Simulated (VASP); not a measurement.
# TiRe (Pm-3m) in VASP: single point with r2SCAN

Aim: the single point of TiRe with r2SCAN.

All numbers are computed with VASP 6.6.1; they aren't measurements. Logs are shortened: lines on timing, memory, paths and dates and some standing lists are left out, and cuts for length are marked.

## Step 1: The cell of the first run

Symmetry: Pm-3m, No. 221, cubic system. The conventional cell has a = 3.104 Å, b = 3.104 Å, c = 3.104 Å, α = 90.00°, β = 90.00°, γ = 90.00°. Within 3.5 Å of Ti (site symmetry m-3m) lie 8 Re at 2.69 Å and 6 Ti at 3.10 Å. Within 3.5 Å of Re (site symmetry m-3m) lie 8 Ti at 2.69 Å and 6 Re at 3.10 Å.

## Step 2: Single point, r2SCAN

File POSCAR:

```
TiRe
1.0
    3.1041224148      0.0000000000      0.0000000000
    0.0000000000      3.1041224148      0.0000000000
    0.0000000000      0.0000000000      3.1041224148
Ti Re
1 1
Direct
    0.5000000000      0.5000000000      0.5000000000
    0.0000000000      0.0000000000      0.0000000000
```

File INCAR.step1:

```
  ALGO = Normal
  EDIFF = 1E-5
  ENCUT = 660
  GGA = PE
  GGA_COMPAT = False
  ISMEAR = -1
  LASPH = True
  LCHARG = False
  LREAL = False
  LWAVE = True
  NBANDS = 16
  NELM = 120
  PREC = Accurate
  SIGMA = 0.1
```

File INCAR.step2:

```
  ALGO = Normal
  EDIFF = 1E-6
  ENCUT = 660
  GGA_COMPAT = False
  ISIF = 2
  ISMEAR = -1
  ISTART = 1
  LASPH = True
  LCHARG = False
  LMIXTAU = True
  LREAL = False
  LWAVE = False
  METAGGA = R2SCAN
  NBANDS = 16
  NELM = 120
  PREC = Accurate
  SIGMA = 0.1
```

File KPOINTS:

```
k-points
0
Gamma
  10 10 10
```

Potentials or basis: VASP PAW PBE potentials, release 64 (Ti_sv, Re).

On the command line:

```sh
$ cat potpaw_PBE.64/Ti_sv/POTCAR potpaw_PBE.64/Re/POTCAR > POTCAR
$ cp INCAR.step1 INCAR
$ mpirun -np 1 vasp_std > vasp.out
$ cp INCAR.step2 INCAR
$ mpirun -np 1 vasp_std > vasp.out
```

OUTCAR:

```text
EDIFF = 1E-6
   ENCUT = 660
   ISIF = 2
   ISMEAR = -1
   ISTART = 1
   LASPH = True
   LREAL = False
   METAGGA = R2SCAN
   NELM = 120
   PREC = Accurate

 ion  position               nearest neighbor table
   1  0.500  0.500  0.500-   2 2.69   2 2.69   2 2.69   2 2.69   2 2.69   2 2.69   2 2.69   2 2.69

   2  0.000  0.000  0.000-   1 2.69   1 2.69   1 2.69   1 2.69   1 2.69   1 2.69   1 2.69   1 2.69

  LATTYP: Found a simple cubic cell.
 ALAT       =     3.1041224148

  Lattice vectors:

 A1 = (   3.1041224148,   0.0000000000,   0.0000000000)
 A2 = (   0.0000000000,   3.1041224148,   0.0000000000)
 A3 = (   0.0000000000,   0.0000000000,   3.1041224148)

Analysis of symmetry for initial positions (statically):
=====================================================================
 Subroutine PRICEL returns:
 Original cell was already a primitive cell.

 Routine SETGRP: Setting up the symmetry group for a
 simple cubic supercell.

 Subroutine GETGRP returns: Found 48 space group operations
 (whereof 48 operations were pure point group operations)
 out of a pool of 48 trial point group operations.

The static configuration has the point symmetry O_h .

Analysis of symmetry for dynamics (positions and initial velocities):
=====================================================================
 Subroutine PRICEL returns:
 Original cell was already a primitive cell.

 Routine SETGRP: Setting up the symmetry group for a
 simple cubic supercell.

 Subroutine GETGRP returns: Found 48 space group operations
 (whereof 48 operations were pure point group operations)
 out of a pool of 48 trial point group operations.

The dynamic configuration has the point symmetry O_h .

 Subroutine INISYM returns: Found 48 space group operations
 (whereof 48 operations are pure point group operations),
 and found     1 'primitive' translations

----------------------------------------------------------------------------------------

                                     Primitive cell

  volume of cell :      29.9100

  direct lattice vectors                    reciprocal lattice vectors
     3.104122415  0.000000000  0.000000000     0.322152243  0.000000000  0.000000000
     0.000000000  3.104122415  0.000000000     0.000000000  0.322152243  0.000000000
     0.000000000  0.000000000  3.104122415     0.000000000  0.000000000  0.322152243

  length of vectors
     3.104122415  3.104122415  3.104122415     0.322152243  0.322152243  0.322152243

  position of ions in fractional coordinates (direct lattice)
     0.500000000  0.500000000  0.500000000
     0.000000000  0.000000000  0.000000000

  ion indices of the primitive-cell ions
   primitive index   ion index
                 1           1
                 2           2

----------------------------------------------------------------------------------------

 KPOINTS: k-points

Automatic generation of k-mesh.
 Grid dimensions read from file:
 generate k-points for:   10   10   10

 Generating k-lattice:

  Cartesian coordinates                     Fractional coordinates (reciprocal lattice)
     0.032215224  0.000000000  0.000000000     0.100000000  0.000000000  0.000000000
     0.000000000  0.032215224  0.000000000     0.000000000  0.100000000  0.000000000
     0.000000000  0.000000000  0.032215224     0.000000000  0.000000000  0.100000000

  Length of vectors
     0.032215224  0.032215224  0.032215224

  Shift w.r.t. Gamma in fractional coordinates (k-lattice)
     0.000000000  0.000000000  0.000000000

 Subroutine IBZKPT returns following result:
 ===========================================

 Found     56 irreducible k-points:

 Following reciprocal coordinates:
            Coordinates               Weight
  0.000000  0.000000  0.000000      1.000000
  0.100000  0.000000  0.000000      6.000000
  0.200000  0.000000  0.000000      6.000000
  0.300000  0.000000  0.000000      6.000000
  0.400000  0.000000  0.000000      6.000000
  0.500000  0.000000  0.000000      3.000000
[... 16 lines left out ...]
  0.200000  0.100000  0.100000     24.000000
  0.300000  0.100000  0.100000     24.000000
 [... further k-points ...]
   k-points           NKPTS =     56   k-points in BZ     NKDIM =     56   number of bands    NBANDS=     16
   number of dos      NEDOS =    301   number of ions     NIONS =      2
   total plane-waves  NPLWV =  21952
   dimension x,y,z NGX =    28 NGY =   28 NGZ =   28
   dimension x,y,z NGXF=    56 NGYF=   56 NGZF=   56
   ions per type =               1   1
   NGX,Y,Z   is equivalent  to a cutoff of  15.00, 15.00, 15.00 a.u.
   NGXF,Y,Z  is equivalent  to a cutoff of  29.99, 29.99, 29.99 a.u.
 SYSTEM =  unknown system
   PREC   = accura    normal or accurate (medium, high low for compatibility)
   ISTART =      1    job   : 0-new  1-cont  2-samecut
   ICHARG =      0    charge: 1-file 2-atom 10-const
   ISPIN  =      1    spin polarized calculation?
   LNONCOLLINEAR =      F non collinear calculations
   LSORBIT =      F    spin-orbit coupling
   LASPH  =      T    aspherical Exc in radial PAW
   ENCUT  =  660.0 eV  48.51 Ry    6.96 a.u.   6.50  6.50  6.50*2*pi/ulx,y,z
   NELM   =    120;   NELMIN=  2; NELMDL=  0     # of ELM steps
   EDIFF  = 0.1E-05   stopping-criterion for ELM
   LREAL  =      F    real-space projection
   EDIFFG = 0.1E-04   stopping-criterion for IOM
   NSW    =      0    number of steps for IOM
   IBRION =     -1    ionic relax: 0-MD 1-quasi-New 2-CG
   NFREE  =      0    steps in history (QN), initial steepest desc. (CG)
   ISIF   =      2    stress and relaxation
   ISYM   =      2    0-nonsym 1-usesym 2-fastsym
   POTIM  = 0.5000    time-step for ionic-motion
   TEBEG  =    0.0;   TEEND  =   0.0 temperature during run
   PSTRESS=    0.0 pullay stress
   NELECT =      19.0000    total number of electrons
   NUPDOWN=      -1.0000    fix difference up-down
   EMIN   =  10.00;   EMAX   =-10.00  energy-range for DOS
   EFERMI =   0.00;   METHOD = LEGACY
   ISMEAR =    -1;   SIGMA  =   0.10  broadening in eV -4-tet -1-fermi 0-gaus
   EFERMI_NEDOS =   21; number of points for ismear=-14 and -15
   IALGO  =     38    algorithm
   IMIX   =      4    mixing-type and parameters
     AMIX     =   0.40;   BMIX     =  1.00
     AMIX_MAG =   1.60;   BMIX_MAG =  1.00
  volume/ion in A,a.u.               =      14.96       100.92
  Fermi-wavevector in a.u.,A,eV,Ry     =   1.407302  2.659414 26.946310  1.980498
  Thomas-Fermi vector in A             =   2.529575
   LORBIT       =      0    0 simple, 1 ext, 2 COOP (PROOUT), +10 PAW based schemes
   METAGGA = R2SCAN    functional components
   LHFCALC =     F    Hartree Fock is set to
   AEXX    =    0.0000 exact exchange contribution
   IVDW    =     0    specifies the selected vdW correction
   LEPSILON=     F    determine dielectric tensor
   LRPA    =     F    only Hartree local field effects (RPA)
 non-spin polarized calculation
  energy-cutoff  :      660.00
  volume of cell :       29.91
 maximum number of plane-waves:      1189
 NGX is ok and might be reduce to    28
   NGX = 13   NGY = 13   NGZ = 13

 number of electron      18.9999997 magnetization

 Free energy of the ion-electron system (eV)
  ---------------------------------------------------
  ext. energy  EPLUGINS =         0.00000000
  ---------------------------------------------------
  free energy    TOTEN  =       -66.32246571 eV

  energy without entropy =      -66.27407560  energy(sigma->0) =      -66.29827065

 E-fermi :   8.2066     XC(G=0): -14.0640

 val. band max:        8.1841610443   @ k =   0.0000   0.0000   0.0000
 cond. band min:       8.2406846375   @ k =   0.4000   0.4000   0.1000
 fundamental gap:      0.0565235931
 Fermi energy:         8.2065956745

 k-point     1 :       0.0000    0.0000    0.0000
  band No.  band energies     occupation
      1     -50.1711      2.00000
      2     -25.2991      2.00000
      3     -25.2991      2.00000
      4     -25.2991      2.00000
      5       0.1033      2.00000
      6       3.8387      2.00000
[... 8 lines left out ...]
     15      13.2271      0.00000
     16      18.2275      0.00000

 k-point     2 :       0.1000    0.0000    0.0000
  band No.  band energies     occupation
      1     -50.1686      2.00000
      2     -25.3229      2.00000
      3     -25.2987      2.00000
      4     -25.2987      2.00000
      5       0.3307      2.00000
      6       3.9545      2.00000
[... 8 lines left out ...]
     15      13.0815      0.00000
     16      17.4949      0.00000

 k-point     3 :       0.2000    0.0000    0.0000
  band No.  band energies     occupation
      1     -50.1621      2.00000
      2     -25.3846      2.00000
      3     -25.2977      2.00000
      4     -25.2977      2.00000
      5       0.9738      2.00000
      6       4.2925      2.00000
[... 8 lines left out ...]
     15      12.6748      0.00000
     16      15.9045      0.00000

 k-point     4 :       0.3000    0.0000    0.0000
  band No.  band energies     occupation
      1     -50.1541      2.00000
      2     -25.4602      2.00000
      3     -25.2965      2.00000
      4     -25.2965      2.00000
      5       1.9069      2.00000
      6       4.8168      2.00000
[... 8 lines left out ...]
     15      12.0905      0.00000
     16      14.2845      0.00000

 k-point     5 :       0.4000    0.0000    0.0000
  band No.  band energies     occupation
      1     -50.1476      2.00000
      2     -25.5207      2.00000
      3     -25.2955      2.00000
      4     -25.2955      2.00000
      5       2.8703      2.00000
      6       5.3897      2.00000
[... 8 lines left out ...]
     15      12.1788      0.00000
     16      13.2211      0.00000

 k-point     6 :       0.5000    0.0000    0.0000
  band No.  band energies     occupation
      1     -50.1451      2.00000
      2     -25.5436      2.00000
      3     -25.2951      2.00000
      4     -25.2951      2.00000
      5       3.3419      2.00000
      6       5.4545      2.00000
[... 8 lines left out ...]
     15      12.1025      0.00000
     16      12.9672      0.00000

 k-point     7 :       0.1000    0.1000    0.0000
  band No.  band energies     occupation
      1     -50.1662      2.00000
      2     -25.3265      2.00000
      3     -25.3173      2.00000
      4     -25.2981      2.00000
      5       0.5521      2.00000
      6       4.0877      2.00000
[... 8 lines left out ...]
     15      13.2830      0.00000
     16      17.9419      0.00000

 k-point     8 :       0.2000    0.1000    0.0000
  band No.  band energies     occupation
      1     -50.1600      2.00000
      2     -25.3832      2.00000
      3     -25.3187      2.00000
      4     -25.2966      2.00000
      5       1.1757      2.00000
      6       4.4092      2.00000
[... 8 lines left out ...]
     15      13.1115      0.00000
     16      16.4751      0.00000

 k-point     9 :       0.3000    0.1000    0.0000
  band No.  band energies     occupation
      1     -50.1522      2.00000
      2     -25.4566      2.00000
      3     -25.3163      2.00000
      4     -25.2947      2.00000
      5       2.0740      2.00000
      6       4.8789      2.00000
[... 8 lines left out ...]
     15      12.6127      0.00000
     16      14.7231      0.00000
[... 172 lines left out ...]
 k-point    19 :       0.4000    0.4000    0.0000
  band No.  band energies     occupation
      1     -50.1327      2.00000
      2     -25.4761      2.00000
      3     -25.4672      2.00000
      4     -25.2738      2.00000
      5       3.4695      2.00000
      6       3.9790      2.00000
[... 8 lines left out ...]
     15      13.3484      0.00000
     16      13.7762      0.00000

 k-point    20 :       0.5000    0.4000    0.0000
  band No.  band energies     occupation
      1     -50.1311      2.00000
      2     -25.4900      2.00000
      3     -25.4665      2.00000
      4     -25.2715      2.00000
      5       3.5074      2.00000
      6       3.7931      2.00000
[... 8 lines left out ...]
     15      13.6143      0.00000
     16      13.6323      0.00000

 k-point    21 :       0.5000    0.5000    0.0000
  band No.  band energies     occupation
      1     -50.1296      2.00000
      2     -25.4844      2.00000
      3     -25.4844      2.00000
      4     -25.2690      2.00000
      5       3.4559      2.00000
      6       3.6470      2.00000
[... 8 lines left out ...]
     15      13.8368      0.00000
     16      13.8368      0.00000

 k-point    22 :       0.1000    0.1000    0.1000
  band No.  band energies     occupation
      1     -50.1639      2.00000
      2     -25.3287      2.00000
      3     -25.3170      2.00000
      4     -25.3170      2.00000
      5       0.7694      2.00000
      6       4.2609      2.00000
[... 8 lines left out ...]
     15      12.7543      0.00000
     16      18.7074      0.00000

 k-point    23 :       0.2000    0.1000    0.1000
  band No.  band energies     occupation
      1     -50.1579      2.00000
      2     -25.3815      2.00000
      3     -25.3190      2.00000
      4     -25.3162      2.00000
      5       1.3793      2.00000
      6       4.5619      2.00000
[... 8 lines left out ...]
     15      12.8564      0.00000
     16      17.0774      0.00000

 k-point    24 :       0.3000    0.1000    0.1000
  band No.  band energies     occupation
      1     -50.1504      2.00000
      2     -25.4532      2.00000
      3     -25.3151      2.00000
      4     -25.3141      2.00000
      5       2.2520      2.00000
      6       5.0221      2.00000
[... 8 lines left out ...]
     15      12.5314      0.00000
     16      15.2698      0.00000

 [... further k-points ...]

------------------------ aborting loop because EDIFF is reached ----------------------------------------

  FORCE on cell =-STRESS in cart. coord.  units (eV):
  Direction    XX          YY          ZZ          XY          YZ          ZX
  --------------------------------------------------------------------------------------
  -------------------------------------------------------------------------------------
  Total        0.1217636      0.1217636      0.1217636     -0.0000000     -0.0000000      0.0000000
  in kB        6.5224595      6.5224595      6.5224595     -0.0000000     -0.0000000      0.0000000
  external PRESSURE =       6.5224595 kB  Pullay stress =       0.0000000 kB

 VOLUME and BASIS-vectors are now :
 -----------------------------------------------------------------------------
  energy-cutoff  :      660.00
  volume of cell :       29.91
      direct lattice vectors                 reciprocal lattice vectors
     3.104122415  0.000000000  0.000000000     0.322152243  0.000000000  0.000000000
     0.000000000  3.104122415  0.000000000     0.000000000  0.322152243  0.000000000
     0.000000000  0.000000000  3.104122415     0.000000000  0.000000000  0.322152243

 POSITION                                       TOTAL-FORCE (eV/Angst)
 -----------------------------------------------------------------------------------
      1.55206      1.55206      1.55206         0.000000      0.000000      0.000000
      0.00000      0.00000      0.00000         0.000000      0.000000      0.000000
 -----------------------------------------------------------------------------------
    total drift:                                0.000000      0.000000      0.000000

  FREE ENERGIE OF THE ION-ELECTRON SYSTEM (eV)
  ---------------------------------------------------
  free  energy   TOTEN  =       -66.3224657066 eV

  energy  without entropy=      -66.2740755990  energy(sigma->0) =      -66.29827065
```

It took 4 min on 1 thread of Intel Xeon (Emerald Rapids), shared host; peak memory 0.19 GiB.

What came out:

| Item | Value |
| --- | --- |
| Free energy | -66.3225 eV |
| Pressure | 0.7 GPa |
| Band gap on the k mesh | zero (an odd number of electrons rules out a gap without spin polarisation) |

Caveat: the PAW data sets were made with another functional, which shifts forces and pressure a little; spin-orbit coupling is left out, which moves the levels of the heavy elements.

The gap in the log of VASP goes by the Fermi energy; the results here count the filled bands.